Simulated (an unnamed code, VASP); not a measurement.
# Cross-check of ZnGa37O57 (partly crystallised Ga2O3) between VASP and the unnamed code

One calculation is typed for both programs; each brings its own data sets. How far apart do they land? Of the first pair: The structure shown is the start of the unnamed-code relaxation below; VASP solves that cell, so the two are compared at the walk's first step.

Calculated with the unnamed code; plane waves, with VASP 6.6.1 beside it; revPBE.

**1. Set-up**

The cell holds 95 atoms: 37 Ga, 1 Zn and 57 O. Cell: a = 10.264 Å, b = 10.264 Å, c = 10.264 Å, α = 90.0°, β = 90.0°, γ = 90.0°. It derives from Ga2O3 (partly crystallised Ga2O3). As first built, before any earlier steps moved the atoms or strained the cell (in the runner's words): 95 atoms (38 Fe, 57 O) placed at random at 4.7 g/cm^3, melted at 5000 K for 10 ps at fixed volume with the Morse and Coulomb pair potential with partial charges (Pedone, Malavasi, Menziani, Cormack and Segre, J. Phys. Chem. B 110, 11780 (2006)). Quenched from 5000 K to 300 K at 50 K/ps and fixed volume, held 5 ps, then minimised at fixed cell. Then Fe was replaced by Ga and the cell scaled by 1.003 (the potential has no terms for the new elements, so the cell is a start for a DFT relaxation). Nearest the centre at fractional (0.040, 0.058, 0.337): Zn38 at 0.00 Å, O49 at 1.84 Å, O78 at 1.86 Å, O84 at 1.99 Å, O53 at 1.99 Å, O76 at 2.96 Å, O90 at 3.16 Å, Ga14 at 3.27 Å.

**2. The unnamed code: relaxation, revPBE**

The unnamed code runs on its PAW soft_1 files.

The two programs are compared at the cell with which this relaxation starts, whose forces are those of its first step.

input.yaml reads:

```yaml
crystal:
  lattice:
    - [10.2635, 0.0, 0.0]
    - [0.0, 10.2635, 0.0]
    - [0.0, 0.0, 10.2635]
  atoms:
    - { symbol: Ga, position: [0.30261, 0.39319, 0.86778] }
    - { symbol: Ga, position: [0.53396, 0.78708, 0.13518] }
[... 1 atom line left out ...]
    - { symbol: Ga, position: [0.96739, 0.25088, 0.7679] }
    - { symbol: Ga, position: [0.81188, 0.92088, 0.11561] }
[... 2 atom lines left out ...]
    - { symbol: Ga, position: [0.86726, 0.36076, 0.35874] }
[... 2 atom lines left out ...]
    - { symbol: Ga, position: [0.05511, 0.75037, 0.10707] }
    - { symbol: Ga, position: [0.18211, 0.05602, 0.72002] }
    - { symbol: Ga, position: [0.17729, 0.30761, 0.49675] }
    - { symbol: Ga, position: [0.2725, 0.84097, 0.32097] }
[... 2 atom lines left out ...]
    - { symbol: Ga, position: [0.3779, 0.10864, 0.42026] }
[... 1 atom line left out ...]
    - { symbol: Ga, position: [0.13412, 0.01276, 0.02642] }
[... 2 atom lines left out ...]
    - { symbol: Ga, position: [0.22854, 0.28675, 0.18991] }
    - { symbol: Ga, position: [0.77606, 0.15069, 0.53203] }
[... 1 atom line left out ...]
    - { symbol: Ga, position: [0.90993, 0.2205, 0.08448] }
    - { symbol: Ga, position: [0.84109, 0.70537, 0.35742] }
[... 3 atom lines left out ...]
    - { symbol: Ga, position: [0.08363, 0.79616, 0.55478] }
[... 2 atom lines left out ...]
    - { symbol: Zn, position: [0.04016, 0.05819, 0.33706], spin: 0.6 }
[... 3 atom lines left out ...]
    - { symbol: Ga, position: [0.5688, 0.62672, 0.40016] }
    - { symbol: Ga, position: [0.61099, 0.15896, 0.1866] }
    - { symbol: O, position: [0.9933, 0.66823, 0.45138] }
[... 5 atom lines left out ...]
    - { symbol: O, position: [0.79649, 0.85479, 0.47839] }
    - { symbol: O, position: [0.84581, 0.12543, 0.69772] }
[... 1 atom line left out ...]
    - { symbol: O, position: [0.42106, 0.94713, 0.35964] }
    - { symbol: O, position: [0.125, 0.91964, 0.414], spin: 0.6 }
    - { symbol: O, position: [0.23758, 0.69541, 0.45762] }
    - { symbol: O, position: [0.34149, 0.03729, 0.61374] }
    - { symbol: O, position: [0.99537, 0.86543, 0.95916] }
    - { symbol: O, position: [0.98352, 0.06619, 0.15187], spin: 0.6 }
    - { symbol: O, position: [0.47008, 0.21771, 0.28679] }
    - { symbol: O, position: [0.76323, 0.28471, 0.19042] }
    - { symbol: O, position: [0.13117, 0.59572, 0.19155] }
    - { symbol: O, position: [0.27353, 0.41141, 0.32823] }
    - { symbol: O, position: [0.69615, 0.01012, 0.24209] }
    - { symbol: O, position: [0.78228, 0.02586, 0.95888] }
[... 11 atom lines left out ...]
    - { symbol: O, position: [0.05078, 0.10793, 0.87094] }
[... 2 atom lines left out ...]
    - { symbol: O, position: [0.04857, 0.33167, 0.13454] }
[... 1 atom line left out ...]
    - { symbol: O, position: [0.17959, 0.88252, 0.15569] }
[... 1 atom line left out ...]
    - { symbol: O, position: [0.90715, 0.16233, 0.40201], spin: 0.6 }
    - { symbol: O, position: [0.05259, 0.93189, 0.67747] }
[... 2 atom lines left out ...]
    - { symbol: O, position: [0.03486, 0.40207, 0.41635] }
[... 1 atom line left out ...]
    - { symbol: O, position: [0.19761, 0.1698, 0.35555], spin: 0.6 }
[... 1 atom line left out ...]
    - { symbol: O, position: [0.11691, 0.21616, 0.64575] }
[... 1 atom line left out ...]
    - { symbol: O, position: [0.39148, 0.26599, 0.52751] }
[... 1 atom line left out ...]
    - { symbol: O, position: [0.91244, 0.80568, 0.21669] }
    - { symbol: O, position: [0.6109, 0.07873, 0.51142] }
[... 2 atom lines left out ...]
    - { symbol: O, position: [0.73477, 0.33088, 0.48597] }
    - { symbol: O, position: [0.26219, 0.1447, 0.0775] }
magnetization:
  spin_polarized: true
kpoints:
  mp_grid: { grid: [1, 1, 1] }
hamiltonian:
  xc: revpbe
  pseudopotentials: { kind: paw, paw: { folder: soft_1 } }
scf:
  occupations: { method: fermi_dirac, width: 0.025 }
  lower_state_search: "off"
output:
  forces: true
  eigenvalues: true
relax:
  f_tol: 0.05
  max_steps: 90
```

Started as:

```bash
$ dft run input.yaml --threads 4 --pin off --max-ram 8192MiB --backend cpu --events-out ev --progress --plain --runs-dir out
```

Numbers of over 12 decimals in the logs are rounded to 6 here.

Output:

```text
Engine: dft, aarch64-unknown-linux-gnu
Pseudopotentials: kind: paw
Pseudopotential: Ga, paw, valence charge 13, recommended cutoff 420 eV (normal), soft_1/Ga.paw
Pseudopotential: Zn, paw, valence charge 12, recommended cutoff 420 eV (normal), soft_1/Zn.paw
Pseudopotential: O, paw, valence charge 6, recommended cutoff 420 eV (normal), soft_1/O.paw
Functional definition: revPBE
  parameter kappa = 1.245
  parameter beta = 0.066725
  exchange = pbe_x(kappa = kappa, mu = beta*pi^2/3)
  correlation = pbe_c(beta = beta)
Crystal: 95 atoms, lattice volume = 1081.151 Å³
Basis set: ecut = 420 eV, 21247 PW (Γ), exchange–correlation on 144×144×144 points (8 copies of the dense FFT grid, shifted against one another)
Bands: 514, of which v1, the nominal top of the filled ones, is band 418 counted from 1 (417 counted from 0)
Symmetry: 1 space group operations
Space group: P1 (ITA 1), of the structure as read, at distance tolerance 1.0e-4 Å
Magnetic group: BNS 1.1 (UNI 1), of the structure as read, at distance tolerance 1.0e-4 Å
k-points: 1
Non-local potential: Ga, projectors of the file, l = 0: 2, l = 1: 2, l = 2: 3, l = 3: 1
Non-local potential: Zn, projectors of the file, l = 0: 2, l = 1: 2, l = 2: 3, l = 3: 1
Non-local potential: O, projectors of the file, l = 0: 2, l = 1: 2, l = 2: 1
PAW form: soft (Blöchl's): semilocal exchange-correlation on the pseudo side does not see the compensation charge
PAW frozen core: Ga, regenerated for the run's functional, and the local potential with it (the file was generated under x = pbe(κ = 0.804, μ = 0.219515), c = pbe(β = 0.066725))
PAW frozen core: Zn, regenerated for the run's functional, and the local potential with it (the file was generated under x = pbe(κ = 0.804, μ = 0.219515), c = pbe(β = 0.066725))
PAW frozen core: O, regenerated for the run's functional, and the local potential with it (the file was generated under x = pbe(κ = 0.804, μ = 0.219515), c = pbe(β = 0.066725))
PAW one-centre angular grid: Ga, 590 points (default); XC on 64 Gauss nodes
PAW one-centre angular grid: Zn, 590 points (default); XC on 64 Gauss nodes
PAW one-centre angular grid: O, 110 points (default); XC on 64 Gauss nodes
Initial density: superposition of atomic densities (chi_scale 0.1, normalization cell, long waves kept (reshape's long-wave potential 0.11 eV rms))
Starting moments: Σ|m| = 3 μB on 5 of 95 sites
Initial wavefunctions: pseudopotential atomic-orbital guess
Functional: x = revpbe(κ = 1.245, μ = 0.219515), c = pbe(β = 0.066725)
SCF iter   1: F=—  HF=-175897.030006 eV  |F-HF|=—  |Δ(HF+E_count)|=         —  Δρ=6.06e-2 (↑5.81e-2 ↓6.06e-2)  dr2=7.15e1  dr2_m=1.20e0  M=1.000 μB ∫|m|=1.388 μB  β_m=0.30  ethr=3.10e-3  ⟨swp⟩=5.5  Hψ=3432  notcnv=0  defer=48
preconditioner: auto → Resta (q_TF=auto, 2.613 Å⁻¹)  ε∞=4.2  [insulator: Δε(μ)=0.086 eV  Ē_g=18.149 eV  σ=0.025 eV  W_gap=0.70  n_scr=340 (ndim 8)  ℏωp=32.6 eV  f_vac=0.013  D(μ)=10.29/eV (n_scr^D=32)  ε∞_Penn≈4.2]
spin=Collinear: Resta preconditioning applied to the charge; magnetization (m = ρ↑ − ρ↓) channel mixes plain (no charge-response kernel on spin).
SCF iter   2: F=—  HF=-175884.100051 eV  |F-HF|=—  |Δ(HF+E_count)|=    1.29e1  Δρ=4.02e-2 (↑3.84e-2 ↓4.02e-2)  dr2=3.15e1  dr2_m=6.97e-1  M=0.999 μB ∫|m|=1.335 μB  β_m=0.30  ethr=3.10e-3  ⟨swp⟩=3.0  Hψ=1984  notcnv=0  defer=178
SCF iter   3: F=—  HF=-175875.792331 eV  |F-HF|=—  |Δ(HF+E_count)|=    8.31e0  Δρ=1.93e-2 (↑1.34e-2 ↓1.93e-2)  dr2=7.89e0  dr2_m=6.21e-1  M=1.000 μB ∫|m|=1.347 μB  β_m=0.30  ethr=3.10e-3  ⟨swp⟩=3.0  Hψ=1600  notcnv=0  defer=178
SCF iter   4: F=—  HF=-175874.587949 eV  |F-HF|=—  |Δ(HF+E_count)|=    1.20e0  Δρ=1.09e-2 (↑8.83e-3 ↓1.09e-2)  dr2=2.59e0  dr2_m=2.61e-1  M=0.995 μB ∫|m|=1.284 μB  β_m=0.30  ethr=9.45e-4  ⟨swp⟩=2.0  Hψ=1198  notcnv=0  defer=178
SCF iter   5: F=—  HF=-175874.545970 eV  |F-HF|=—  |Δ(HF+E_count)|=   4.20e-2  Δρ=1.65e-2 (↑5.43e-3 ↓1.65e-2)  dr2=4.92e0  dr2_m=6.19e-1  M=0.998 μB ∫|m|=1.295 μB  β_m=0.30  ethr=3.10e-4  ⟨swp⟩=3.0  Hψ=1597  notcnv=0  defer=178
SCF iter   6: F=—  HF=-175874.481942 eV  |F-HF|=—  |Δ(HF+E_count)|=   6.40e-2  Δρ=9.85e-3 (↑4.03e-3 ↓9.85e-3)  dr2=1.99e0  dr2_m=1.98e-1  M=0.968 μB ∫|m|=1.204 μB  β_m=0.30  ethr=3.10e-4  ⟨swp⟩=2.0  Hψ=1594  notcnv=0  defer=178
SCF iter   7: F=—  HF=-175874.593386 eV  |F-HF|=—  |Δ(HF+E_count)|=   1.11e-1  Δρ=9.19e-3 (↑2.79e-3 ↓9.19e-3)  dr2=1.17e0  dr2_m=2.51e-1  M=0.979 μB ∫|m|=1.205 μB  β_m=0.30  ethr=2.38e-4  ⟨swp⟩=3.0  Hψ=1044  notcnv=0  defer=178
SCF iter   8: F=—  HF=-175874.709905 eV  |F-HF|=—  |Δ(HF+E_count)|=   1.17e-1  Δρ=8.23e-3 (↑2.20e-3 ↓8.23e-3)  dr2=1.19e0  dr2_m=1.51e-1  M=0.995 μB ∫|m|=1.200 μB  β_m=0.30  ethr=1.40e-4  ⟨swp⟩=2.0  Hψ=1022  notcnv=0  defer=178
[...]
--- Relaxed structure (9 steps of the walk, 6 accepted, 0 SCFs on fresh bases) ---
  F+E_penalty+E_count = -175875.14808442 eV   max|allowed force component| = 3.594e-2 eV/Å
  atoms:
    - { symbol: Ga, position: [0.302185, 0.392133, 0.868908] }
    - { symbol: Ga, position: [0.535572, 0.787584, 0.135516] }
    - { symbol: Ga, position: [0.903681, 0.986582, 0.801274] }
    - { symbol: Ga, position: [0.963313, 0.249127, 0.767674] }
    - { symbol: Ga, position: [0.815403, 0.926705, 0.110743] }
    - { symbol: Ga, position: [0.077249, 0.476587, 0.033314] }
    - { symbol: Ga, position: [0.452008, 0.381844, 0.387000] }
    - { symbol: Ga, position: [0.868110, 0.363483, 0.364232] }
    - { symbol: Ga, position: [0.132919, 0.558794, 0.373958] }
    - { symbol: Ga, position: [0.724371, 0.449481, 0.634259] }
    - { symbol: Ga, position: [0.052473, 0.746744, 0.106088] }
    - { symbol: Ga, position: [0.180919, 0.056377, 0.719651] }
    - { symbol: Ga, position: [0.176110, 0.305506, 0.498938] }
    - { symbol: Ga, position: [0.277712, 0.840751, 0.324054] }
    - { symbol: Ga, position: [0.338345, 0.598245, 0.615578] }
    - { symbol: Ga, position: [0.483664, 0.188880, 0.683533] }
    - { symbol: Ga, position: [0.378584, 0.109899, 0.422447] }
    - { symbol: Ga, position: [0.696275, 0.469206, 0.157481] }
    - { symbol: Ga, position: [0.124162, 0.013744, 0.025020] }
    - { symbol: Ga, position: [0.319986, 0.601659, 0.111322] }
    - { symbol: Ga, position: [0.673777, 0.295017, 0.908177] }
    - { symbol: Ga, position: [0.229098, 0.283240, 0.197715] }
    - { symbol: Ga, position: [0.771534, 0.156081, 0.527504] }
    - { symbol: Ga, position: [0.056685, 0.498586, 0.699964] }
[...]
- { symbol: Ga, position: [0.095893, 0.790810, 0.559305] }
    - { symbol: Ga, position: [0.621548, 0.921711, 0.909910] }
    - { symbol: Ga, position: [0.449585, 0.894604, 0.665767] }
    - { symbol: Zn, position: [0.030979, 0.053665, 0.342665] }
    - { symbol: Ga, position: [0.629335, 0.924384, 0.402860] }
    - { symbol: Ga, position: [0.398002, 0.097605, 0.966707] }
    - { symbol: Ga, position: [0.317883, 0.790539, 0.872686] }
    - { symbol: Ga, position: [0.573039, 0.627337, 0.403378] }
    - { symbol: Ga, position: [0.609191, 0.162077, 0.187746] }
    - { symbol: O, position: [1.000491, 0.674036, 0.444854] }
    - { symbol: O, position: [0.634900, 0.759502, 0.295590] }
    - { symbol: O, position: [0.556212, 0.802693, 0.551731] }
    - { symbol: O, position: [0.857264, 0.284849, 0.926604] }
    - { symbol: O, position: [0.558421, 0.487877, 0.277035] }
    - { symbol: O, position: [0.657614, 0.463916, 0.980993] }
    - { symbol: O, position: [0.797127, 0.858545, 0.474706] }
    - { symbol: O, position: [0.843695, 0.125713, 0.691873] }
    - { symbol: O, position: [0.534838, 0.029374, 0.774807] }
    - { symbol: O, position: [0.424358, 0.948974, 0.358440] }
    - { symbol: O, position: [0.133304, 0.914496, 0.417230] }
    - { symbol: O, position: [0.244269, 0.687585, 0.459922] }
    - { symbol: O, position: [0.337413, 0.034818, 0.610954] }
    - { symbol: O, position: [0.995864, 0.864044, 0.958883] }
    - { symbol: O, position: [0.971068, 0.061863, 0.141663] }
    - { symbol: O, position: [0.467297, 0.220829, 0.285617] }
    - { symbol: O, position: [0.757182, 0.286204, 0.187278] }
    - { symbol: O, position: [0.131691, 0.594512, 0.189765] }
    - { symbol: O, position: [0.276050, 0.415914, 0.329485] }
    - { symbol: O, position: [0.693073, 0.010451, 0.236422] }
    - { symbol: O, position: [0.776612, 0.023959, 0.947483] }
    - { symbol: O, position: [0.737771, 0.605605, 0.496949] }
    - { symbol: O, position: [0.484826, 0.637712, 0.035900] }
    - { symbol: O, position: [0.472095, 0.526845, 0.513589] }
[...]
- { symbol: O, position: [0.397504, 0.266070, 0.531275] }
    - { symbol: O, position: [0.115937, 0.413306, 0.857939] }
    - { symbol: O, position: [0.910091, 0.803755, 0.212161] }
    - { symbol: O, position: [0.609143, 0.079703, 0.506460] }
    - { symbol: O, position: [0.685960, 0.595981, 0.740297] }
    - { symbol: O, position: [0.283553, 0.424139, 0.055287] }
    - { symbol: O, position: [0.727708, 0.338217, 0.487632] }
    - { symbol: O, position: [0.254899, 0.143500, 0.079197] }
```

Wall time 12 min (4 threads of Arm Neoverse V1, shared host); peak memory 3 GiB.

(Part 1 of 2 ends here.)

[Lines on the potential files, build, host, timing and source positions are cut from VASP's logs without a mark.]

[Logs are printed without paths, hosts, clocks, repeated set-up lines and the standing remarks that a program may print on its own settings, such as how far it seeks lower states.]

[Hosts, paths, dates, database ids (printed as entryN), source tags and the programs' standing remarks are cut or masked in the printed files.]

[VASP runs that did not converge can be left out without a line of their own.]
